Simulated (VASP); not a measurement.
# Sc2MnSe4 with PBEsol + U: from relaxation to properties, part 2 of 10

How well does PBEsol + U reproduce what experiment finds for Sc2MnSe4? The cell is relaxed first, and properties follow on it. The start is a computed cell from the Materials Project.

VASP 6.6.1; PBEsol, DFT+U (Mn d 4 eV), spin-polarised from a ferromagnetic start; plane waves and PAW (Sc_sv, Mn_pv, Se).

So far: Set-up; Relaxing cell and atoms (PBEsol + U).

## 2. Relaxing cell and atoms (PBEsol + U) (continued)

Parts of OUTCAR (step 2):

```text
ion  position               nearest neighbor table
   1  0.125  0.125  0.125-   7 2.71   8 2.71   9 2.71  11 2.71  13 2.71  14 2.71
   2  0.625  0.125  0.125-  10 2.71  12 2.71   7 2.71   8 2.71  13 2.71  14 2.71
   3  0.125  0.625  0.125-  10 2.71  12 2.71   8 2.71  11 2.71   9 2.71  13 2.71
   4  0.125  0.125  0.625-  10 2.71  12 2.71   7 2.71  11 2.71   9 2.71  14 2.71
   5  0.500  0.500  0.500-   7 2.53  11 2.53  13 2.53  12 2.53
   6  0.750  0.750  0.750-   8 2.53   9 2.53  14 2.53  10 2.53
   7  0.369  0.894  0.369-   5 2.53   1 2.71   4 2.71   2 2.71
   8  0.881  0.881  0.356-   6 2.53   1 2.71   3 2.71   2 2.71
   9  0.356  0.881  0.881-   6 2.53   1 2.71   4 2.71   3 2.71
  10  0.881  0.881  0.881-   6 2.53   3 2.71   4 2.71   2 2.71
  11  0.894  0.369  0.369-   5 2.53   1 2.71   4 2.71   3 2.71
  12  0.369  0.369  0.369-   5 2.53   3 2.71   4 2.71   2 2.71
  13  0.369  0.369  0.894-   5 2.53   1 2.71   3 2.71   2 2.71
  14  0.881  0.356  0.881-   6 2.53   1 2.71   4 2.71   2 2.71

  LATTYP: Found a face centered cubic cell.
 ALAT       =    11.1268180134

 Subroutine GETGRP returns: Found 48 space group operations
 (whereof 24 operations were pure point group operations)

The static configuration has the point symmetry T_d .
 The point group associated with its full space group is O_h .

 Found      8 irreducible k-points:

   k-points           NKPTS =      8   k-points in BZ     NKDIM =      8   number of bands    NBANDS=     85

   dimension x,y,z NGX =    54 NGY =   54 NGZ =   54
   dimension x,y,z NGXF=   108 NGYF=  108 NGZF=  108

   ENCUT  =  400.0 eV  29.40 Ry    5.42 a.u.  12.83 12.83 12.83*2*pi/ulx,y,z

   NELECT =     118.0000    total number of electrons

 k-points in reciprocal lattice and weights: Automatic mesh
   0.00000000  0.00000000  0.00000000       0.016
   0.25000000  0.00000000  0.00000000       0.125
   0.50000000  0.00000000  0.00000000       0.062
   0.25000000  0.25000000  0.00000000       0.094
   0.50000000  0.25000000  0.00000000       0.375
  -0.25000000  0.25000000  0.00000000       0.188
   0.50000000  0.50000000  0.00000000       0.047
  -0.25000000  0.50000000  0.25000000       0.094

atom =   5  type =  2  l = 2

 onsite density matrix

spin component  1

  0.9351 -0.0000  0.0000  0.0000 -0.0000
 -0.0000  0.9351 -0.0000  0.0000  0.0000
  0.0000 -0.0000  0.9323 -0.0000 -0.0000
  0.0000  0.0000 -0.0000  0.9351 -0.0000
 -0.0000  0.0000 -0.0000 -0.0000  0.9323

spin component  2

  0.0598  0.0000 -0.0000 -0.0000  0.0000
  0.0000  0.0598 -0.0000 -0.0000  0.0000
 -0.0000 -0.0000  0.0204 -0.0000  0.0000
 -0.0000 -0.0000 -0.0000  0.0598  0.0000
  0.0000  0.0000  0.0000  0.0000  0.0204

 occupancies and eigenvectors

  o =  0.0204  v =  0.0000  0.0000  0.0000  0.0000  0.0000  0.0000 -0.0000  0.9995 -0.0000 -0.0305      0.0000  0.0000  0.0000  0.0000  0.0000  0.0000  0.0000  0.0000  0.0000  0.0000
  o =  0.0204  v =  0.0000  0.0000  0.0000  0.0000  0.0000  0.0000 -0.0000 -0.0305 -0.0000 -0.9995      0.0000  0.0000  0.0000  0.0000  0.0000  0.0000  0.0000  0.0000  0.0000  0.0000
  o =  0.0598  v =  0.0000  0.0000  0.0000  0.0000  0.0000  0.0000  0.0216  0.0000  0.9998 -0.0000      0.0000  0.0000  0.0000  0.0000  0.0000  0.0000  0.0000  0.0000  0.0000  0.0000
  o =  0.0598  v =  0.0000  0.0000  0.0000  0.0000  0.0000  0.0000  0.9998  0.0000 -0.0216 -0.0000      0.0000  0.0000  0.0000  0.0000  0.0000  0.0000  0.0000  0.0000  0.0000  0.0000
  o =  0.0598  v =  0.0000  0.0000  0.0000  0.0000  0.0000  1.0000  0.0000  0.0000  0.0000  0.0000      0.0000  0.0000  0.0000  0.0000  0.0000  0.0000  0.0000  0.0000  0.0000  0.0000
  o =  0.9323  v =  0.0000  0.0000  0.0424 -0.0000 -0.9991  0.0000  0.0000  0.0000  0.0000  0.0000      0.0000  0.0000  0.0000  0.0000  0.0000  0.0000  0.0000  0.0000  0.0000  0.0000
  o =  0.9323  v =  0.0000  0.0000  0.9991  0.0000  0.0424  0.0000  0.0000  0.0000  0.0000  0.0000      0.0000  0.0000  0.0000  0.0000  0.0000  0.0000  0.0000  0.0000  0.0000  0.0000
  o =  0.9351  v =  0.0000  0.0567 -0.0000  0.9984 -0.0000  0.0000  0.0000  0.0000  0.0000  0.0000      0.0000  0.0000  0.0000  0.0000  0.0000  0.0000  0.0000  0.0000  0.0000  0.0000
  o =  0.9351  v =  0.0000  0.9984 -0.0000 -0.0567  0.0000  0.0000  0.0000  0.0000  0.0000  0.0000      0.0000  0.0000  0.0000  0.0000  0.0000  0.0000  0.0000  0.0000  0.0000  0.0000
  o =  0.9351  v =  1.0000  0.0000  0.0000  0.0000  0.0000  0.0000  0.0000  0.0000  0.0000  0.0000      0.0000  0.0000  0.0000  0.0000  0.0000  0.0000  0.0000  0.0000  0.0000  0.0000

atom =   6  type =  2  l = 2

 onsite density matrix

spin component  1

  0.9351 -0.0000  0.0000  0.0000 -0.0000
 -0.0000  0.9351 -0.0000  0.0000  0.0000
  0.0000 -0.0000  0.9323 -0.0000  0.0000
  0.0000  0.0000 -0.0000  0.9351 -0.0000
 -0.0000  0.0000  0.0000 -0.0000  0.9323

spin component  2

  0.0598  0.0000 -0.0000 -0.0000  0.0000
  0.0000  0.0598 -0.0000 -0.0000  0.0000
 -0.0000 -0.0000  0.0204 -0.0000 -0.0000
 -0.0000 -0.0000 -0.0000  0.0598  0.0000
  0.0000  0.0000 -0.0000  0.0000  0.0204

 occupancies and eigenvectors

  o =  0.0204  v =  0.0000  0.0000  0.0000  0.0000  0.0000  0.0000 -0.0000  0.9992 -0.0000  0.0395      0.0000  0.0000  0.0000  0.0000  0.0000  0.0000  0.0000  0.0000  0.0000  0.0000
  o =  0.0204  v =  0.0000  0.0000  0.0000  0.0000  0.0000  0.0000  0.0000 -0.0395  0.0000  0.9992      0.0000  0.0000  0.0000  0.0000  0.0000  0.0000  0.0000  0.0000  0.0000  0.0000
  o =  0.0598  v =  0.0000  0.0000  0.0000  0.0000  0.0000  0.0000 -0.0244  0.0000  0.9997 -0.0000      0.0000  0.0000  0.0000  0.0000  0.0000  0.0000  0.0000  0.0000  0.0000  0.0000
  o =  0.0598  v =  0.0000  0.0000  0.0000  0.0000  0.0000  1.0000  0.0000  0.0000  0.0000  0.0000      0.0000  0.0000  0.0000  0.0000  0.0000  0.0000  0.0000  0.0000  0.0000  0.0000
  o =  0.0598  v =  0.0000  0.0000  0.0000  0.0000  0.0000  0.0000 -0.9997 -0.0000 -0.0244  0.0000      0.0000  0.0000  0.0000  0.0000  0.0000  0.0000  0.0000  0.0000  0.0000  0.0000
  o =  0.9323  v =  0.0000 -0.0000 -0.3591  0.0000  0.9333  0.0000  0.0000  0.0000  0.0000  0.0000      0.0000  0.0000  0.0000  0.0000  0.0000  0.0000  0.0000  0.0000  0.0000  0.0000
  o =  0.9323  v =  0.0000  0.0000  0.9333  0.0000  0.3591  0.0000  0.0000  0.0000  0.0000  0.0000      0.0000  0.0000  0.0000  0.0000  0.0000  0.0000  0.0000  0.0000  0.0000  0.0000
  o =  0.9351  v =  0.0000  0.9994 -0.0000  0.0355  0.0000  0.0000  0.0000  0.0000  0.0000  0.0000      0.0000  0.0000  0.0000  0.0000  0.0000  0.0000  0.0000  0.0000  0.0000  0.0000
  o =  0.9351  v =  0.0000 -0.0355 -0.0000  0.9994 -0.0000  0.0000  0.0000  0.0000  0.0000  0.0000      0.0000  0.0000  0.0000  0.0000  0.0000  0.0000  0.0000  0.0000  0.0000  0.0000
  o =  0.9351  v =  1.0000  0.0000  0.0000  0.0000  0.0000  0.0000  0.0000  0.0000  0.0000  0.0000      0.0000  0.0000  0.0000  0.0000  0.0000  0.0000  0.0000  0.0000  0.0000  0.0000

 average (electrostatic) potential at core
       1 -47.8780       2 -47.8780       3 -47.8780       4 -47.8780       5 -71.6248
       6 -71.6248       7 -54.1784       8 -54.1784       9 -54.1784      10 -54.1784
      11 -54.1784      12 -54.1784      13 -54.1784      14 -54.1784

 E-fermi :   3.3710

 spin component 1
 k-point     1 :       0.0000    0.0000    0.0000
  band No.  band energies     occupation
    ...
     60       1.7498      1.00000
     61       1.7498      1.00000
     62       3.1331      1.00000
     63       3.1331      1.00000
     64       3.1331      1.00000
     65       3.6161      0.00000
     66       4.1050      0.00000
     67       4.1050      0.00000
     68       4.8985      0.00000
     69       4.8985      0.00000
    ...

 k-point     2 :       0.2500    0.0000    0.0000
  band No.  band energies     occupation
    ...
     60       1.8160      1.00000
     61       1.9336      1.00000
     62       2.0600      1.00000
     63       2.9257      1.00000
     64       2.9257      1.00000
     65       4.0921      0.00000
     66       4.4037      0.00000
     67       4.4037      0.00000
     68       5.0285      0.00000
     69       5.0376      0.00000
    ...

 k-point     3 :       0.5000    0.0000    0.0000
  band No.  band energies     occupation
    ...
     60       2.0738      1.00000
     61       2.1165      1.00000
     62       2.1165      1.00000
     63       2.6305      1.00000
     64       2.6305      1.00000
     65       4.6427      0.00000
     66       4.6427      0.00000
     67       4.6658      0.00000
     68       4.8108      0.00000
     69       5.2289      0.00000
    ...

 k-point     4 :       0.2500    0.2500    0.0000
  band No.  band energies     occupation
    ...
     60       1.8150      1.00000
     61       1.8150      1.00000
     62       2.1201      1.00000
     63       2.6943      1.00000
     64       2.6943      1.00000
     65       4.0887      0.00000
     66       4.5760      0.00000
     67       4.5862      0.00000
     68       4.7630      0.00000
     69       5.2535      0.00000
    ...

 k-point     5 :       0.5000    0.2500    0.0000
  band No.  band energies     occupation
    ...
     60       1.8044      1.00000
     61       1.8885      1.00000
     62       2.0265      1.00000
     63       2.2208      1.00000
     64       2.4304      1.00000
     65       4.4914      0.00000
     66       4.7642      0.00000
     67       4.8888      0.00000
     68       5.0498      0.00000
     69       5.1572      0.00000
    ...

 k-point     6 :      -0.2500    0.2500    0.0000
  band No.  band energies     occupation
    ...
     60       1.7389      1.00000
     61       1.9524      1.00000
     62       2.0211      1.00000
     63       2.2266      1.00000
     64       2.6961      1.00000
     65       4.5639      0.00000
     66       4.6359      0.00000
     67       4.7877      0.00000
     68       5.0025      0.00000
     69       5.0609      0.00000
    ...

  Total        0.0051214      0.0051214      0.0051214     -0.0000000      0.0000000     -0.0000000
  in kB        0.0242056      0.0242056      0.0242056     -0.0000000      0.0000000     -0.0000000
  external PRESSURE =       0.0242056 kB  Pullay stress =       0.0000000 kB

  energy-cutoff  :      400.00
  volume of cell :      338.99
      direct lattice vectors                 reciprocal lattice vectors
    -0.000000000  5.534154288  5.534154288    -0.090348041  0.090348041  0.090348041
     5.534154288 -0.000000000  5.534154288     0.090348041 -0.090348041  0.090348041
     5.534154288  5.534154288 -0.000000000     0.090348041  0.090348041 -0.090348041

 POSITION                                       TOTAL-FORCE (eV/Angst)
 -----------------------------------------------------------------------------------
      1.38354      1.38354      1.38354         0.000000      0.000000      0.000000
      1.38354      4.15062      4.15062         0.000000      0.000000      0.000000
      4.15062      1.38354      4.15062         0.000000      0.000000      0.000000
      4.15062      4.15062      1.38354         0.000000      0.000000      0.000000
      5.53415      5.53415      5.53415         0.000000      0.000000      0.000000
      8.30123      8.30123      8.30123         0.000000      0.000000      0.000000
      6.99924      4.06907      6.99924        -0.002271      0.002271     -0.002271
      6.83615      6.83615      9.76632         0.002271      0.002271     -0.002271
      9.76632      6.83615      6.83615        -0.002271      0.002271      0.002271
      9.76632      9.76632      9.76632        -0.002271     -0.002271     -0.002271
      4.06907      6.99924      6.99924         0.002271     -0.002271     -0.002271
      4.06907      4.06907      4.06907         0.002271      0.002271      0.002271
      6.99924      6.99924      4.06907        -0.002271     -0.002271      0.002271
      6.83615      9.76632      6.83615         0.002271     -0.002271      0.002271
 -----------------------------------------------------------------------------------
    total drift:                                0.000000      0.000000      0.000000

  FREE ENERGIE OF THE ION-ELECTRON SYSTEM (eV)
  ---------------------------------------------------
  free  energy   TOTEN  =       -92.2260059474 eV

  energy  without entropy=      -92.2260059474  energy(sigma->0) =      -92.22600595

 reached required accuracy - stopping structural energy minimisation

 total charge
# of ion       s       p       d       tot
------------------------------------------
    1        2.194   6.167   0.987   9.348
    2        2.194   6.167   0.987   9.348
    3        2.194   6.167   0.987   9.348
    4        2.194   6.167   0.987   9.348
    5        0.265   6.193   4.873  11.331
    6        0.265   6.193   4.873  11.331
    7        1.439   2.472   0.018   3.929
    8        1.439   2.472   0.018   3.929
    9        1.439   2.472   0.018   3.929
   10        1.439   2.472   0.018   3.929
   11        1.439   2.472   0.018   3.929
   12        1.439   2.472   0.018   3.929
   13        1.439   2.472   0.018   3.929
   14        1.439   2.472   0.018   3.929
--------------------------------------------------
tot         20.818  56.831  13.839  91.488

 magnetization (x)
# of ion       s       p       d       tot
------------------------------------------
    1        0.003   0.004   0.044   0.052
    2        0.003   0.004   0.044   0.052
    3        0.003   0.004   0.044   0.052
    4        0.003   0.004   0.044   0.052
    5        0.040   0.045   4.440   4.525
    6        0.040   0.045   4.440   4.525
    7        0.001  -0.008   0.005  -0.002
    8        0.001  -0.008   0.005  -0.002
    9        0.001  -0.008   0.005  -0.002
   10        0.001  -0.008   0.005  -0.002
   11        0.001  -0.008   0.005  -0.002
   12        0.001  -0.008   0.005  -0.002
   13        0.001  -0.008   0.005  -0.002
   14        0.001  -0.008   0.005  -0.002
--------------------------------------------------
tot          0.102   0.045   9.094   9.241

[... 6 further parts left out ...]
```

The magnetic state follows from one typed start and may not be the lowest. Experiment finds antiferromagnetic order in this phase (below 2.04 K, arxiv:2204.00677), so this ferromagnetic run describes another state. The gap is read on the k-mesh alone, so it is an upper bound where the band edges lie off the mesh. The PAW data sets were made with PBE, which is usual practice but a small mismatch for other functionals. The run keeps the 48 symmetry operations of its start, so it cannot find a distortion of lower symmetry.

Step by step:

```tsv
step	energy less that of the first step (eV)	largest force (eV/Å)	pressure (GPa)	volume (Å³)
1	0.0000	0.2864	-1.28	344.39
2	-0.0321	0.0137	0.83	334.68
3	-0.0392	0.0980	0.18	337.52
4	-0.0426	0.0403	0.08	338.34
5	-0.0433	0.0039	0.00	338.99
```

```tsv
conventional cell, symmetrised	before	after	change
a (Å)	11.127	11.068	-0.5 %
b (Å)	11.127	11.068	-0.5 %
c (Å)	11.127	11.068	-0.5 %
volume (Å³/atom)	24.60	24.21	-1.6 %
```

The atoms that moved most (Å, as changes of fractional coordinates times the final cell):

```tsv
atom	dx	dy	dz	length
Se14	-0.011	0.011	-0.011	0.019
Se9	0.011	-0.011	-0.011	0.019
Se8	-0.011	-0.011	0.011	0.019
Se7	0.011	-0.011	0.011	0.019
Se11	-0.011	0.011	0.011	0.019
Se13	0.011	0.011	-0.011	0.019
Se12	-0.011	-0.011	-0.011	0.019
Se10	0.011	0.011	0.011	0.019
```

Final coordinates:

```xyz
14
Lattice="0.0000 5.5342 5.5342 5.5342 0.0000 5.5342 5.5342 5.5342 0.0000" Properties=species:S:1:pos:R:3 pbc="T T T"
Sc    1.3835    1.3835    1.3835
Sc    1.3835    4.1506    4.1506
Sc    4.1506    1.3835    4.1506
Sc    4.1506    4.1506    1.3835
Mn    5.5342    5.5342    5.5342
Mn    8.3012    8.3012    8.3012
Se    6.9992    4.0691    6.9992
Se    6.8361    6.8361    9.7663
Se    9.7663    6.8361    6.8361
Se    9.7663    9.7663    9.7663
Se    4.0691    6.9992    6.9992
Se    4.0691    4.0691    4.0691
Se    6.9992    6.9992    4.0691
Se    6.8361    9.7663    6.8361
```

Numbers from this step:

```
electrons                                         : 118
bands                                             : 85
irreducible k-points                              : 8
symmetry operations                               : 48
free energy (TOTEN)                               : -92.2260 eV
Fermi energy                                      : 3.371 eV
pressure                                          : 0.002421 GPa
moment of the cell, from the last line of the log : 10 μB
metallic                                          : no
valence top at k                                  : 0, 0, 0
conduction bottom at k                            : 0, 0, 0
least direct gap at k                             : 0, 0, 0
SCF cycles over all ionic steps                   : 50
gap on the k-mesh                                 : 0.4830 eV
least direct gap on the k-mesh                    : 0.4830 eV
```

Spin moment in the PAW sphere by atom:

```tsv
atom	spin moment in the PAW sphere (μB)
Sc1	0.05
Sc2	0.05
Sc3	0.05
Sc4	0.05
Mn5	4.53
Mn6	4.53
Se7	0.00
Se8	0.00
Se9	0.00
Se10	0.00
Se11	0.00
Se12	0.00
Se13	0.00
Se14	0.00
```

It ends with a largest force of 0.004 eV/Å and a pressure of 0.00 GPa.

Wall times in the study that this comes from, which may hold more runs than are used here (VASP, PBEsol+U, spin-polarised, Sc2MnSe4, 14 atoms, cutoff 400 eV), all on 8 MPI ranks of Intel Xeon 6975P-C (Granite Rapids), shared host:

| run | k-mesh | runs | wall time |
| --- | --- | --- | --- |
| cell relaxation | 4×4×4 | 2 | 60 s to 3.1 min each |
| SCF | 4×4×4 | 8 | 44 to 65 s each |
| SCF and bands | 4×4×4 | 1 | 7.4 min |
| SCF and DOS | 5×5×5 | 1 | 1.7 min |
| SCF and optical response | 5×5×5 | 1 | 2.8 min |

[end of part 2 of 10]

[Lines on the potential files, build, host, timing and source positions are cut from VASP's logs without a mark.]

[Logs are printed without paths, hosts, clocks, repeated set-up lines and the standing remarks that a program may print on its own settings, such as how far it seeks lower states.]

[Hosts, paths, dates, database ids (printed as entryN), source tags and the programs' standing remarks are cut or masked in the printed files.]

[A measured line is paired with the nearest computed mode of its activity, which favours agreement.]

[In band tables of VASP the shares of atoms and orbitals are scaled to a sum of 1 inside the atoms' spheres.]
